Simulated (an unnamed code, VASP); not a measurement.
**BaF2 (Frankdicksonite): VASP beside the unnamed code**

Wanted: the spread between two codes on one cell, functional and k mesh.

Method: plane waves, with VASP 6.6.1 beside it; zone-centre phonons at LDA, in the unnamed code.

### 1. Starting point

It takes space group Fm-3m (No. 225, cubic). The conventional cell has a = 6.090 Å, b = 6.090 Å, c = 6.090 Å, α = 90.00°, β = 90.00°, γ = 90.00°. Ba has 8 F at 2.64 Å nearest. Nearest to F lie 4 Ba at 2.64 Å. Farther neighbours and most contacts between anions are not listed.

Structure file:

```xyz
3
Lattice="0.0000 3.0450 3.0450 3.0450 0.0000 3.0450 3.0450 3.0450 0.0000" Properties=species:S:1:pos:R:3 pbc="T T T"
Ba    0.0000    0.0000    0.0000
F     4.5674    4.5674    4.5674
F     1.5225    1.5225    1.5225
```

### 2. VASP: zone-centre phonons, LDA

Second derivatives magnify differences that forces hide, and they need a tight electronic threshold.

Lines of VASP's logs that name or quote its potential files are left out.

INCAR

```
SYSTEM = BaF2
PREC = Accurate
ENCUT = 560
EDIFF = 1E-08
NELM = 100
ISMEAR = 0
SIGMA = 0.03
LREAL = .FALSE.
ALGO = Normal
GGA = CA
NBANDS = 18
LORBIT = 11
LWAVE = .FALSE.
LCHARG = .FALSE.
KPAR = 4
IBRION = 8
LEPSILON = .TRUE.
LPEAD = .TRUE.
ISIF = 2
```

POSCAR

```
BaF2
1.0
    0.0000000000      3.0449582385      3.0449582385
    3.0449582385      0.0000000000      3.0449582385
    3.0449582385      3.0449582385      0.0000000000
Ba F
1 2
Direct
    0.0000000000      0.0000000000      0.0000000000
    0.7500000000      0.7500000000      0.7500000000
    0.2500000000      0.2500000000      0.2500000000
```

KPOINTS

```
Automatic mesh
0
Gamma
12 12 12
0 0 0
```

The projector-augmented-wave data sets are Ba_sv and F (LDA family, release 64).

Command:

```sh
$ mpirun -np 4 vasp_std
```

Numbers of over 12 decimals in the logs are rounded to 6 here.

The program printed:

```text
[banner, memory and clock lines left out]
running    4 mpi-ranks, on    1 nodes
 distrk:  each k-point on    1 cores,    4 groups
 distr:  one band on    1 cores,    1 groups

 POSCAR found type information on POSCAR BaF
 POSCAR found :  2 types and       3 ions
 LDA part: xc-table for (Slater(with rela. corr.)+CA(PZ))
 , standard interpolation
 POSCAR, INCAR and KPOINTS ok, starting setup
 FFT: planning ... GRIDC
 FFT: planning ... GRID_SOFT
 FFT: planning ... GRID
 WAVECAR not read
 entering main loop
       N       E                     dE             d eps       ncg     rms          rms(c)
DAV:   1     0.152365409585E+03    0.15237E+03   -0.13787E+04  2592   0.133E+03
DAV:   2    -0.127834865491E+02   -0.16515E+03   -0.15890E+03  3226   0.281E+02
DAV:   3    -0.202006823908E+02   -0.74172E+01   -0.73934E+01  3248   0.610E+01
DAV:   4    -0.203367174926E+02   -0.13604E+00   -0.13594E+00  3346   0.755E+00
DAV:   5    -0.203414624345E+02   -0.47449E-02   -0.47442E-02  3272   0.102E+00    0.861E+00
DAV:   6    -0.187079879403E+02    0.16335E+01   -0.73069E+00  2686   0.218E+01    0.474E+00
DAV:   7    -0.186575702765E+02    0.50418E-01   -0.30728E-01  2778   0.429E+00    0.237E+00
DAV:   8    -0.186257267649E+02    0.31844E-01   -0.52255E-02  2940   0.227E+00    0.306E-01
DAV:   9    -0.186265999115E+02   -0.87315E-03   -0.89860E-03  3464   0.595E-01    0.121E-01
DAV:  10    -0.186274615119E+02   -0.86160E-03   -0.14863E-03  2708   0.281E-01    0.474E-02
DAV:  11    -0.186274176379E+02    0.43874E-04   -0.26362E-04  3004   0.121E-01    0.184E-02
DAV:  12    -0.186274241854E+02   -0.65475E-05   -0.43693E-05  2872   0.460E-02    0.117E-02
DAV:  13    -0.186274204596E+02    0.37259E-05   -0.16213E-05  3158   0.274E-02    0.181E-03
DAV:  14    -0.186274204702E+02   -0.10631E-07   -0.36717E-07  3048   0.494E-03    0.128E-03
DAV:  15    -0.186274204664E+02    0.38153E-08   -0.32514E-08  2956   0.129E-03
   1 F= -.18627420E+02 E0= -.18627420E+02  d E =-.264210E-16
 Linear response reoptimize wavefunctions to high precision
DAV:   1    -0.186274204663E+02    0.90040E-10   -0.15499E-09  2214   0.302E-04
DAV:   2    -0.186274204663E+02    0.38654E-10   -0.10858E-10  1428   0.650E-05
 Linear response to external field (no local field effect), progress :
  Direction:   1
       N       E                     dE             d eps       ncg     rms          rms(c)
RMM:   1    -0.247523659075E+00   -0.24752E+00   -0.59612E-01  2969   0.263E+00
RMM:   2    -0.250376402150E+00   -0.28527E-02   -0.32471E-02  3281   0.551E-01
RMM:   3    -0.251757005769E+00   -0.13806E-02   -0.21140E-03  3572   0.149E-01
RMM:   4    -0.251915529894E+00   -0.15852E-03   -0.26570E-04  3681   0.483E-02
RMM:   5    -0.251931286231E+00   -0.15756E-04   -0.37266E-05  3415   0.168E-02
RMM:   6    -0.251933406609E+00   -0.21204E-05   -0.48681E-06  3214   0.582E-03
RMM:   7    -0.251933650818E+00   -0.24421E-06   -0.96030E-07  3046   0.235E-03
RMM:   8    -0.251933687021E+00   -0.36202E-07   -0.10004E-06  3019   0.669E-04
RMM:   9    -0.251933689291E+00   -0.22706E-08   -0.60651E-08  2721   0.255E-04
 change of polarisation eV/A/(eV/A) component  1 :     0.504    -0.012    -0.008
 dielectric tensor                  component  1 :     2.615    -0.037    -0.025
 Linear response to external field (no local field effect), progress :
  Direction:   2
       N       E                     dE             d eps       ncg     rms          rms(c)
RMM:   1    -0.242940550071E+00   -0.24294E+00   -0.58448E-01  2968   0.263E+00
RMM:   2    -0.246115465223E+00   -0.31749E-02   -0.35063E-02  3255   0.561E-01
RMM:   3    -0.247410664923E+00   -0.12952E-02   -0.18927E-03  3581   0.144E-01
RMM:   4    -0.247554271687E+00   -0.14361E-03   -0.24945E-04  3676   0.466E-02
RMM:   5    -0.247568982140E+00   -0.14710E-04   -0.33362E-05  3424   0.164E-02
RMM:   6    -0.247571012455E+00   -0.20303E-05   -0.35531E-06  3153   0.571E-03
RMM:   7    -0.247571244992E+00   -0.23254E-06    0.25195E-06  3069   0.237E-03
RMM:   8    -0.247571280217E+00   -0.35225E-07   -0.17689E-06  3088   0.673E-04
RMM:   9    -0.247571282489E+00   -0.22723E-08   -0.11610E-07  2723   0.253E-04
RMM:  10    -0.247571283890E+00   -0.14009E-08   -0.22452E-08  1924   0.116E-04
 change of polarisation eV/A/(eV/A) component  2 :    -0.012     0.495     0.012
 dielectric tensor                  component  2 :    -0.037     2.587     0.039
 Linear response to external field (no local field effect), progress :
  Direction:   3
       N       E                     dE             d eps       ncg     rms          rms(c)
RMM:   1    -0.263310675679E+00   -0.26331E+00   -0.65548E-01  2852   0.270E+00
RMM:   3    -0.266501180425E+00   -0.10312E-02   -0.17766E-03  3376   0.125E-01
RMM:   4    -0.266618583141E+00   -0.11740E-03   -0.22037E-04  3482   0.394E-02
RMM:   5    -0.266630257298E+00   -0.11674E-04   -0.25932E-05  3156   0.132E-02
RMM:   6    -0.266631708162E+00   -0.14509E-05   -0.22823E-06  2842   0.458E-03
RMM:   7    -0.266631885008E+00   -0.17685E-06   -0.34568E-06  2558   0.176E-03
RMM:   8    -0.266631909373E+00   -0.24365E-07   -0.15828E-06  2467   0.564E-04
RMM:   9    -0.266631911425E+00   -0.20523E-08   -0.11088E-07  2055   0.198E-04
RMM:  10    -0.266631910360E+00    0.10654E-08   -0.97319E-08  1343   0.920E-05
 change of polarisation eV/A/(eV/A) component  3 :    -0.008     0.012     0.533
[...]
RMM:   9    -0.239730407615E+00   -0.35138E-05   -0.10328E-06 12994   0.126E-03    0.170E-04
RMM:  10    -0.239730274563E+00    0.13305E-06    0.52190E-07 13022   0.398E-04    0.466E-05
RMM:  11    -0.239730484620E+00   -0.21006E-06   -0.13317E-07 11043   0.151E-04    0.217E-05
RMM:  12    -0.239730601234E+00   -0.11661E-06   -0.16262E-09  7949   0.854E-05    0.626E-06
 change of polarisation eV/A/(eV/A) component  1 :     0.450    -0.003    -0.003
 dielectric tensor                  component  1 :     2.442    -0.011    -0.008
 Linear response to external field, progress :
  Direction:   2
       N       E                     dE             d eps       ncg     rms          rms(c)
RMM:   1    -0.251259024388E+00   -0.25126E+00   -0.61203E-01  6607   0.265E+00
RMM:   2    -0.253986388188E+00   -0.27274E-02   -0.31244E-02  7139   0.537E-01    0.805E-01
RMM:   3    -0.233885956528E+00    0.20100E-01   -0.16708E-02  8685   0.712E-01    0.421E-01
RMM:   4    -0.235724388792E+00   -0.18384E-02   -0.10325E-02 10525   0.605E-01    0.118E-01
RMM:   5    -0.239300908211E+00   -0.35765E-02   -0.73665E-04 10273   0.182E-01    0.154E-02
RMM:   6    -0.239661261553E+00   -0.36035E-03   -0.89439E-05 12242   0.394E-02    0.557E-03
RMM:   7    -0.239739044753E+00   -0.77783E-04   -0.66030E-06 12441   0.114E-02    0.152E-03
RMM:   8    -0.239727476638E+00    0.11568E-04   -0.48706E-07 13049   0.355E-03    0.520E-04
RMM:   9    -0.239731098025E+00   -0.36214E-05   -0.19960E-06 13069   0.126E-03    0.173E-04
RMM:  10    -0.239730923079E+00    0.17495E-06   -0.62872E-07 13080   0.395E-04    0.464E-05
RMM:  11    -0.239731106639E+00   -0.18356E-06   -0.44252E-07 11141   0.149E-04    0.216E-05
RMM:  12    -0.239731364118E+00   -0.25748E-06   -0.18145E-08  8085   0.852E-05    0.575E-06
 change of polarisation eV/A/(eV/A) component  2 :    -0.002     0.450    -0.001
 dielectric tensor                  component  2 :    -0.007     2.442    -0.003
 Linear response to external field, progress :
  Direction:   3
       N       E                     dE             d eps       ncg     rms          rms(c)
RMM:   1    -0.251258972488E+00   -0.25126E+00   -0.61203E-01  6607   0.265E+00
RMM:   2    -0.253986278389E+00   -0.27273E-02   -0.31244E-02  7139   0.537E-01    0.805E-01
RMM:   3    -0.233885958885E+00    0.20100E-01   -0.16708E-02  8687   0.712E-01    0.421E-01
RMM:   4    -0.235724268202E+00   -0.18383E-02   -0.10325E-02 10523   0.605E-01    0.118E-01
RMM:   5    -0.239300861319E+00   -0.35766E-02   -0.73672E-04 10273   0.182E-01    0.154E-02
RMM:   6    -0.239661138134E+00   -0.36028E-03   -0.89480E-05 12241   0.394E-02    0.557E-03
RMM:   7    -0.239738906583E+00   -0.77768E-04   -0.63005E-06 12434   0.114E-02    0.152E-03
RMM:   8    -0.239727400412E+00    0.11506E-04   -0.12640E-06 13045   0.356E-03    0.520E-04
RMM:   9    -0.239730963100E+00   -0.35627E-05   -0.88223E-07 13056   0.126E-03    0.172E-04
RMM:  10    -0.239730788854E+00    0.17425E-06   -0.99555E-08 13084   0.397E-04    0.462E-05
RMM:  11    -0.239731039818E+00   -0.25096E-06   -0.15726E-07 11151   0.149E-04    0.215E-05
RMM:  12    -0.239731197059E+00   -0.15724E-06    0.60963E-08  8022   0.846E-05    0.598E-06
 change of polarisation eV/A/(eV/A) component  3 :    -0.000    -0.002     0.450
 dielectric tensor                  component  3 :    -0.001    -0.005     2.442
 Linear response DOF=           2
 Linear response progress:
  Degree of freedom:   1/  2
       N       E                     dE             d eps       ncg     rms          rms(c)
RMM:   1    -0.187076218372E+00   -0.18708E+00    0.11925E-01 11827   0.203E+00
RMM:   2    -0.193953883445E+00   -0.68777E-02   -0.25516E-02 10236   0.469E-01    0.933E-02
RMM:   3    -0.194571377265E+00   -0.61749E-03   -0.11231E-03 11915   0.126E-01    0.611E-02
RMM:   4    -0.194935589414E+00   -0.36421E-03   -0.11731E-04 10959   0.692E-02    0.806E-03
RMM:   5    -0.195015042243E+00   -0.79453E-04   -0.13351E-05 12223   0.147E-02    0.450E-03
RMM:   6    -0.195068965201E+00   -0.53923E-04   -0.12216E-06 12308   0.542E-03    0.959E-04
RMM:   7    -0.195078234332E+00   -0.92691E-05   -0.28188E-07 12756   0.154E-03    0.188E-04
RMM:   8    -0.195074825080E+00    0.34093E-05   -0.44330E-07 12842   0.590E-04    0.460E-05
RMM:   9    -0.195075259164E+00   -0.43408E-06   -0.21390E-07 13473   0.203E-04    0.245E-05
RMM:  10    -0.195075489149E+00   -0.22999E-06   -0.19549E-08 13649   0.790E-05    0.601E-06
RMM:  11    -0.195075477456E+00    0.11693E-07   -0.23606E-08 13694   0.389E-05    0.362E-06
RMM:  12    -0.195075467399E+00    0.10056E-07    0.19139E-08 12822   0.273E-05    0.569E-07
RMM:  13    -0.195075470154E+00   -0.27544E-08    0.13941E-07 11823   0.222E-05    0.362E-07
RMM:  14    -0.195075471029E+00   -0.87490E-09    0.57197E-08  8085   0.209E-05    0.764E-08
 first order change of Fermi-energy   0.34012E-01
 force on displaced ion       1 direction 1 :  -4.648   0.000   0.000
 Born effective charge ion    1 direction 1 :   2.601   0.000   0.000
 Linear response progress:
  Degree of freedom:   2/  2
       N       E                     dE             d eps       ncg     rms          rms(c)
RMM:   1    -0.529473490110E+00   -0.52947E+00    0.58204E-01 19507   0.458E+00
RMM:   2    -0.526428486852E+00    0.30450E-02   -0.72449E-03 15645   0.584E-01    0.862E-02
RMM:   3    -0.527639486502E+00   -0.12110E-02   -0.10994E-03 18995   0.163E-01    0.472E-02
RMM:   4    -0.529219727964E+00   -0.15802E-02   -0.42206E-04 16872   0.116E-01    0.913E-03
RMM:   5    -0.529197422509E+00    0.22305E-04   -0.12393E-04 23003   0.335E-02    0.400E-03
RMM:   6    -0.529183576190E+00    0.13846E-04   -0.89011E-06 23515   0.104E-02    0.118E-03
RMM:   7    -0.529192014577E+00   -0.84384E-05   -0.12301E-06 23114   0.377E-03    0.532E-04
RMM:   8    -0.529185039125E+00    0.69755E-05   -0.22176E-07 24059   0.141E-03    0.123E-04
RMM:   9    -0.529185263477E+00   -0.22435E-06   -0.16689E-06 25566   0.544E-04    0.376E-05
RMM:  10    -0.529185574479E+00   -0.31100E-06   -0.41327E-07 25844   0.184E-04    0.161E-05
RMM:  11    -0.529185545047E+00    0.29432E-07   -0.76812E-08 25819   0.720E-05    0.899E-06
RMM:  12    -0.529185552673E+00   -0.76261E-08   -0.50744E-08 24887   0.410E-05    0.216E-06
 first order change of Fermi-energy   0.32612E-01
 force on displaced ion       2 direction 1 :  -3.524   0.000   0.000
 Born effective charge ion    2 direction 1 :  -1.301   0.000   0.000
 Born effective charges drift removed
 Linear response finished
```

[end of part 1 of 2]

[Lines on the potential files, build, host, timing and source positions are cut from VASP's logs without a mark.]

[Logs are printed without paths, hosts, clocks, repeated set-up lines and the standing remarks that a program may print on its own settings, such as how far it seeks lower states.]

[Hosts, paths, dates, database ids (printed as entryN), source tags and the programs' standing remarks are cut or masked in the printed files.]
